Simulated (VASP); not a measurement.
# CuB16N16 (a cell with a defect) in VASP: further runs, part 3 of 3

VASP 6.6.1. Earlier steps stand in the parts before.

## Step 4: Single point, PBE+D3(BJ), collinear spin, typed start

The input, INCAR:

```
PREC = Accurate ; ENCUT = 520
EDIFF = 1E-6 ; ISMEAR = 0
SIGMA = 0.02 ; LREAL = Auto
LASPH = T ; NELM = 150
ALGO = Normal ; ISIF = 2
LWAVE = F ; LCHARG = T
ISPIN = 2 ; MAGMOM = 0 0 0 0 0 0 0 0 0 0 0 0 0 0 0 0 0 0 0 0 0 0 0 0 0 0 0 0 0 0 0 0 1
LORBIT = 11 ; LMAXMIX = 4
GGA = PE ; IVDW = 12
LELF = T ; LVHAR = T
NBANDS = 96
```

The input, KPOINTS:

```
Automatic mesh
0
Gamma
  2 2 2
  0.5 0.5 0.5
```

The input, POSCAR:

```
CuB16N16
1.0
   -5.0122276274      2.8938109699      3.2948837584
    0.0000000000     -5.7876219398      3.2948837584
    5.0122276274      2.8938109699      3.2948837584
B N Cu
16 16 1
Direct
    0.2434789820      0.7447978969      0.9953983821
    0.4869850241      0.4873880788      0.9865925541
    0.7443400653      0.2439333799      0.9953864068
    1.0029662133      0.7547059961      0.2552386878
    1.0007596201      1.0012135242      1.0030272808
    0.2275562031      0.4819571004      0.2306412178
    0.4818291458      0.2284644856      0.2309959830
    0.7620466311      0.7623645235      0.5133579990
    0.7543063272      1.0034988523      0.2553114220
    1.0088399070      0.5073724593      0.5106575290
    0.2304578257      0.2309088480      0.4873859553
    0.5172703262      0.7711154988      0.7723706041
    0.5068603598      1.0091987599      0.5105375058
    0.7708091217      0.5178012566      0.7724242265
    1.0028805101      0.2525727973      0.7554946650
    0.2521141134      1.0032995493      0.7554851606
    0.5776748055      0.0767050059      0.3298998349
    0.8493768492      0.8498228248      0.3479585371
    0.0760337357      0.5779351479      0.3297259838
    0.3294592498      0.0802851896      0.5827631040
    0.2950200644      0.2955470942      0.3012986226
    0.6096819821      0.8666602887      0.6163671212
    0.8666467902      0.6104225026      0.6167095185
    0.0832868916      0.0837347781      0.8358433126
    0.0798306142      0.3298850781      0.5827623326
    0.3393465270      0.8407047978      0.8427149679
    0.5942384188      0.5946395787      0.8464598282
    0.8316949118      0.0822934593      0.0837091206
    0.8402327346      0.3397671260      0.8426579893
    0.0818440419      0.8321392785      0.0837047536
    0.3108774313      0.5623660552      0.0603778415
    0.5620205946      0.3114029999      0.0604290033
    0.5252157772      0.5262296312      0.4333438205
```

Potentials or basis: VASP PAW PBE potentials, release 64 (B, N, Cu).

Run with:

```
$ cat potpaw_PBE.64/B/POTCAR potpaw_PBE.64/N/POTCAR potpaw_PBE.64/Cu/POTCAR > POTCAR
$ mpirun -np 1 vasp_std > vasp.out
```

OUTCAR:

```text
PREC = Accurate
   ENCUT = 520
   EDIFF = 1E-6
   ISMEAR = 0
   LREAL = Auto
   LASPH = T
   NELM = 150
   ISIF = 2
   ISPIN = 2
   LORBIT = 11
   GGA = PE
   IVDW = 12
 IVDW          = 12

 ion  position               nearest neighbor table
   1  0.243  0.745  0.995-  26 1.44  30 1.44  31 1.45
   2  0.487  0.487  0.987-  32 1.45  31 1.45  27 1.45
   3  0.744  0.244  0.995-  29 1.44  28 1.44  32 1.45
   4  0.003  0.755  0.255-  18 1.44  30 1.45  19 1.45
   5  0.001  0.001  0.003-  24 1.45  28 1.45  30 1.45
   6  0.228  0.482  0.231-  19 1.45  31 1.46  21 1.49  33 2.21
   7  0.482  0.228  0.231-  17 1.45  32 1.46  21 1.49  33 2.21
   8  0.762  0.762  0.513-  18 1.46  23 1.49  22 1.49  33 2.03
   9  0.754  0.003  0.255-  18 1.44  28 1.45  17 1.45
  10  0.009  0.507  0.511-  23 1.45  25 1.45  19 1.45
  11  0.230  0.231  0.487-  25 1.44  20 1.44  21 1.46
  12  0.517  0.771  0.772-  26 1.44  22 1.45  27 1.46
  13  0.507  0.009  0.511-  22 1.45  20 1.45  17 1.45
  14  0.771  0.518  0.772-  29 1.44  23 1.45  27 1.46
  15  0.003  0.253  0.755-  24 1.44  29 1.45  25 1.45
  16  0.252  0.003  0.755-  24 1.44  26 1.45  20 1.45
  17  0.578  0.077  0.330-   7 1.45  13 1.45   9 1.45
  18  0.849  0.850  0.348-   4 1.44   9 1.44   8 1.46
[... 958 lines left out ...]
  energy-cutoff  :      520.00
  volume of cell :      286.74
      direct lattice vectors                 reciprocal lattice vectors
    -5.012227627  2.893810970  3.294883758    -0.099756044  0.057594179  0.101166948
     0.000000000 -5.787621940  3.294883758     0.000000000 -0.115188358  0.101166948
     5.012227627  2.893810970  3.294883758     0.099756044  0.057594179  0.101166948

 POSITION                                       TOTAL-FORCE (eV/Angst)
 -----------------------------------------------------------------------------------
      3.76879     -0.72553      6.53598         0.001568     -0.001783     -0.003628
      2.50415      1.44344      6.46115         0.003113     -0.002468     -0.001824
      1.25830      3.62265      6.53593        -0.004351      0.003113     -0.002786
      1.26445     -3.62076      3.33742        -0.001322     -0.001459      0.004506
      0.01137      0.00394      0.01648        -0.001562     -0.001053      0.001052
      0.01546     -1.46345      3.09770         0.001564     -0.010780     -0.021611
[... 25 lines left out ...]
     -2.51409     -0.00103      3.07694         0.006659     -0.003354      0.004783
     -0.46048     -0.27173      4.89221         0.001658      0.003150      0.031086
 -----------------------------------------------------------------------------------
    total drift:                                0.002145     -0.002901     -0.001989

  FREE ENERGIE OF THE ION-ELECTRON SYSTEM (eV)
  ---------------------------------------------------
  free  energy   TOTEN  =      -285.4518549049 eV

  energy  without entropy=     -285.4518549049  energy(sigma->0) =     -285.45185490

 total charge

# of ion       s       p       d       tot
------------------------------------------
    1        0.744   1.427   0.000   2.171
    2        0.737   1.408   0.000   2.145
    3        0.744   1.427   0.000   2.171
    4        0.743   1.429   0.000   2.172
    5        0.744   1.425   0.000   2.169
    6        0.728   1.407   0.000   2.135
[... 25 lines left out ...]
   32        1.227   2.777   0.000   4.004
   33        0.497   0.292   9.285  10.074
--------------------------------------------------
tot         31.942  67.557   9.285 108.784

 magnetization (x)

# of ion       s       p       d       tot
------------------------------------------
    1        0.000   0.004   0.000   0.004
    2        0.000   0.002   0.000   0.003
    3        0.000   0.004   0.000   0.005
    4        0.000   0.004   0.000   0.004
    5        0.000   0.002   0.000   0.002
    6       -0.000   0.004   0.000   0.004
[... 25 lines left out ...]
   32        0.002   0.010   0.000   0.012
   33        0.191   0.031  -0.012   0.210
--------------------------------------------------
tot          0.226   0.385  -0.012   0.599
```

OSZICAR:

```text
N       E                     dE             d eps       ncg     rms          rms(c)
DAV:   1     0.119896193849E+04    0.11990E+04   -0.65006E+04  1536   0.145E+03
DAV:   2    -0.151518462925E+03   -0.13505E+04   -0.12325E+04  1800   0.385E+02
DAV:   3    -0.302360185409E+03   -0.15084E+03   -0.14585E+03  1864   0.143E+02
DAV:   4    -0.310648291973E+03   -0.82881E+01   -0.82228E+01  2360   0.353E+01
DAV:   5    -0.310823689971E+03   -0.17540E+00   -0.17475E+00  1960   0.376E+00    0.392E+01
DAV:   6    -0.298861342864E+03    0.11962E+02   -0.29653E+02  2264   0.101E+02    0.273E+01
DAV:   7    -0.281712950883E+03    0.17148E+02   -0.61353E+01  2144   0.105E+02    0.141E+01
DAV:   8    -0.281304007460E+03    0.40894E+00   -0.30934E+01  2376   0.946E+01    0.107E+01
DAV:   9    -0.280346228420E+03    0.95778E+00   -0.11235E+01  2360   0.249E+01    0.436E+00
DAV:  10    -0.280356967185E+03   -0.10739E-01   -0.12740E+00  2304   0.541E+00    0.210E+00
DAV:  11    -0.280265342543E+03    0.91625E-01   -0.19324E-01  2168   0.932E+00    0.617E-01
DAV:  12    -0.280267081111E+03   -0.17386E-02   -0.10711E-01  2432   0.374E+00    0.400E-01
DAV:  13    -0.280267468431E+03   -0.38732E-03   -0.23037E-02  2320   0.808E-01    0.208E-01
DAV:  14    -0.280266877400E+03    0.59103E-03   -0.19060E-03  2304   0.602E-01    0.727E-02
DAV:  15    -0.280266922165E+03   -0.44765E-04   -0.61530E-04  2432   0.162E-01    0.296E-02
DAV:  16    -0.280266952600E+03   -0.30436E-04   -0.63367E-05  2152   0.571E-02    0.959E-03
DAV:  17    -0.280266956190E+03   -0.35894E-05   -0.52688E-06  1736   0.961E-03    0.432E-03
DAV:  18    -0.280266957145E+03   -0.95543E-06   -0.79186E-07  1240   0.841E-03
   1 F= -.28545185E+03 E0= -.28545185E+03  d E =-.360394E-18  mag=     1.0000
```

stdout:

```text
POSCAR found type information on POSCAR B N Cu
 POSCAR found :  3 types and      33 ions
 scaLAPACK will be used
 LDA part: xc-table for (Slater+PW92), standard interpolation
 POSCAR, INCAR and KPOINTS ok, starting setup
 FFT: planning ... GRIDC
 FFT: planning ... GRID_SOFT
 FFT: planning ... GRID
 WAVECAR not read
 entering main loop
```

Wall time 6.3 min (1 thread of Intel Xeon Platinum 8488C (Sapphire Rapids), shared host); peak memory 0.56 GiB.

Results:

```yaml
Free_energy: -285.4519 eV
Pressure: 2.0 GPa
Largest_force: 0.031 eV/Å
Band_gap_on_the_k_mesh: 0.34 eV, indirect (least direct gap 0.46 eV)
Net_moment: 1.00 μB per cell
Site_moments: B +0.00, +0.01, +0.08; N +0.01, +0.02, +0.00, +0.05, -0.00; Cu +0.21 μB
Valence_electrons_inside_the_program's_atomic_spheres: B 2.17, 2.15, 2.13, 2.16; N 4.01, 4.02, 3.97, 3.98, 3.99, 4.03, 4.00; Cu 10.07
Dispersion_energy_per_atom: -0.157 eV
```

Forces on the atoms (eV/Å):
```
B    0.002 -0.002 -0.004
B    0.003 -0.002 -0.002
B   -0.004  0.003 -0.003
B   -0.001 -0.001  0.005
B   -0.002 -0.001  0.001
B    0.002 -0.011 -0.022
B   -0.007  0.006 -0.024
B   -0.011 -0.006  0.016
B   -0.004  0.001  0.004
B    0.000  0.001  0.003
B   -0.001 -0.004 -0.009
B    0.005 -0.002  0.011
B    0.005  0.000  0.008
B    0.000  0.005  0.008
B    0.003  0.003 -0.002
B    0.001 -0.002  0.002
N    0.004 -0.006  0.000
N    0.004  0.003 -0.007
N   -0.001  0.002  0.003
N   -0.003 -0.002 -0.002
N    0.009  0.011 -0.017
N    0.001 -0.002 -0.003
N   -0.001  0.000 -0.006
N   -0.002  0.001  0.002
N   -0.006  0.000  0.002
N   -0.004  0.006 -0.002
N   -0.001 -0.005 -0.008
N    0.001 -0.001  0.000
N    0.003 -0.001  0.000
N    0.001  0.003  0.000
N   -0.002  0.005  0.007
N    0.007 -0.003  0.005
Cu   0.002  0.003  0.031
```

## Step 5: Single point, PBE+D3(BJ) (B -> Al on all its sites, cell and atoms relaxed)

The input, INCAR:

```
SYSTEM = AlN
PREC     = Accurate       ! precision mode
ENCUT    = 520            ! plane-wave cutoff, eV
EDIFF    = 1E-7           ! SCF threshold, eV
ISMEAR   = 0              ! smearing method
SIGMA    = 0.1            ! smearing width, eV
LREAL    = .False.        ! projectors in reciprocal space
LASPH    = .True.         ! aspherical terms in the spheres
NELM     = 60             ! most SCF steps
ALGO     = Normal         ! electronic algorithm
ISIF     = 2              ! what is computed and relaxed
LWAVE    = .False.        ! write WAVECAR
LCHARG   = .True.         ! write CHGCAR
GGA      = PE             ! functional
IVDW     = 12             ! dispersion correction
LELF     = .True.         ! ELF
LVHAR    = .True.       
NBANDS   = 11             ! bands
```

The input, KPOINTS:

```
regular mesh
0
Gamma
  12 12 12
  0 0 0
```

The input, POSCAR:

```
AlN
1.0
    1.5458180736      0.8924784809      2.5236162000
   -1.5458180736      0.8924784809      2.5236162000
    0.0000000000     -1.7849569618      2.5236162000
Al N
1 1
Direct
    1.0412146115      1.0412146115      1.0412146115
    0.2912183885      0.2912183885      0.2912183885
```

Potentials or basis: VASP PAW PBE potentials, release 64 (Al, N).

Run with:

```
$ cat potpaw_PBE.64/Al/POTCAR potpaw_PBE.64/N/POTCAR > POTCAR
$ mpirun -np 1 vasp_std > vasp.out
```

Run time: 13 s. Hardware: 1 thread of Intel Xeon 6975P-C (Granite Rapids), shared host; peak memory 0.17 GiB.

It converged, with:

```
Free energy                : -15.3799 eV
Pressure                   : -0.2 GPa
Band gap on the k mesh     : 3.32 eV, indirect (least direct gap 4.17 eV)
Dispersion energy per atom : -0.269 eV
```

Forces in eV/Å, atoms in the order of the input:
```
Al   0.000  0.000 -0.002
N    0.000  0.000  0.002
```

Levels at points of the mesh, in eV from the valence-band top:
| k point | band 1 | band 2 | band 3 | band 4 | band 5 | band 6 | band 7 | band 8 | band 9 |
| --- | --- | --- | --- | --- | --- | --- | --- | --- | --- |
| (0.00, 0.00, 0.00) | -14.97 | 0.00 | 0.00 | 0.00 | 4.17 | 12.53 | 12.53 | 12.54 | 17.67 |
| (0.50, 0.00, 0.00) | -12.93 | -5.84 | -0.48 | -0.48 | 7.36 | 9.85 | 11.13 | 11.13 | 17.95 |
| (0.50, 0.50, 0.00) | -12.29 | -4.89 | -1.77 | -1.77 | 3.32 | 8.60 | 13.92 | 15.70 | 15.70 |
| (0.50, 0.50, 0.50) | -12.93 | -5.84 | -0.48 | -0.48 | 7.35 | 9.85 | 11.13 | 11.13 | 17.95 |

Caveat: the run breaks the cell's symmetry a little.

## Step 6: Single point, PBE+D3(BJ) (4 of 4 B sites taken by Al, cell and atoms relaxed)

The input, INCAR:

```
ALGO = Normal
EDIFF = 1E-7
ENCUT = 520
GGA = PE
ISIF = 2
ISMEAR = 0
IVDW = 12
LASPH = True
LCHARG = False
LREAL = False
LWAVE = False
NBANDS = 26
NELM = 100
PREC = Accurate
SIGMA = 0.02
```

The input, KPOINTS:

```
k-points
0
Gamma
  6 6 6
```

The input, POSCAR:

```
AlN
1.0
   -3.0915575766     -1.7849115991      2.5241694073
    3.0915575766     -1.7849115991      2.5241694073
    0.0000000000      3.5698231981      2.5241694073
Al N
4 4
Direct
    1.0412262265      1.0412262265      1.0412262265
    0.5412262265      0.5412262265      1.0412262265
    0.5412262265      1.0412262265      0.5412262265
    1.0412262265      0.5412262265      0.5412262265
    0.2912067735      0.2912067735      0.2912067735
    0.7912067735      0.7912067735      0.2912067735
    0.7912067735      0.2912067735      0.7912067735
    0.2912067735      0.7912067735      0.7912067735
```

Potentials or basis: VASP PAW PBE potentials, release 64 (Al, N).

Run with:

```
$ cat potpaw_PBE.64/Al/POTCAR potpaw_PBE.64/N/POTCAR > POTCAR
$ mpirun -np 1 vasp_std > vasp.out
```

Wall time 36 s (1 thread of Intel Xeon 6975P-C (Granite Rapids), shared host); peak memory 0.22 GiB.

Results (log left out):

| Property | Result |
| --- | --- |
| Free energy | -61.5196 eV |
| Pressure | -0.2 GPa |
| Band gap on the k mesh | 3.32 eV |
| Dispersion energy per atom | -0.269 eV |

Forces on the atoms (eV/Å):
```
Al   0.000  0.000 -0.002
Al   0.000  0.000 -0.002
Al   0.000  0.000 -0.002
Al   0.000  0.000 -0.002
N    0.000  0.000  0.002
N    0.000  0.000  0.002
N    0.000  0.000  0.002
N    0.000  0.000  0.002
```

Levels at points of the mesh, in eV from the valence-band top:
```
           k point  band 13  band 14  band 15  band 16  band 17  band 18  band 19  band 20
(0.00, 0.00, 0.00)    -1.77     0.00     0.00     0.00     3.32     3.32     3.32     4.17
(0.50, 0.00, 0.00)    -0.98    -0.98    -0.98    -0.98     5.95     5.95     6.04     6.04
(0.50, 0.50, 0.00)    -0.52    -0.52    -0.52    -0.52     7.80     7.80     7.80     7.80
(0.50, 0.50, 0.50)    -0.48    -0.48    -0.48    -0.48     7.35     7.35     7.35     7.35
```

## Step 7: Overview

```csv
potentials or basis,spin,cell,k mesh,smearing,gap on the mesh (eV),pressure (GPa)
"VASP PAW PBE potentials, release 64 (B, N, Cu)","collinear, typed start",as given,"2 × 2 × 2, shifted",gaussian 0.02 eV,0.34,2.0
"VASP PAW PBE potentials, release 64 (Al, N)",off,"B -> Al on all its sites, cell and atoms relaxed",12 × 12 × 12,gaussian 0.1 eV,3.32,-0.2
"VASP PAW PBE potentials, release 64 (Al, N)",off,"4 of 4 B sites taken by Al, cell and atoms relaxed",6 × 6 × 6,gaussian 0.02 eV,3.32,-0.2
```

Alike in all rows: task single point; level PBE+D3(BJ); cutoff (eV) 520.

Caveats: the run breaks the cell's symmetry a little (some runs).

Absolute energies hang on the potentials; compare differences alone.
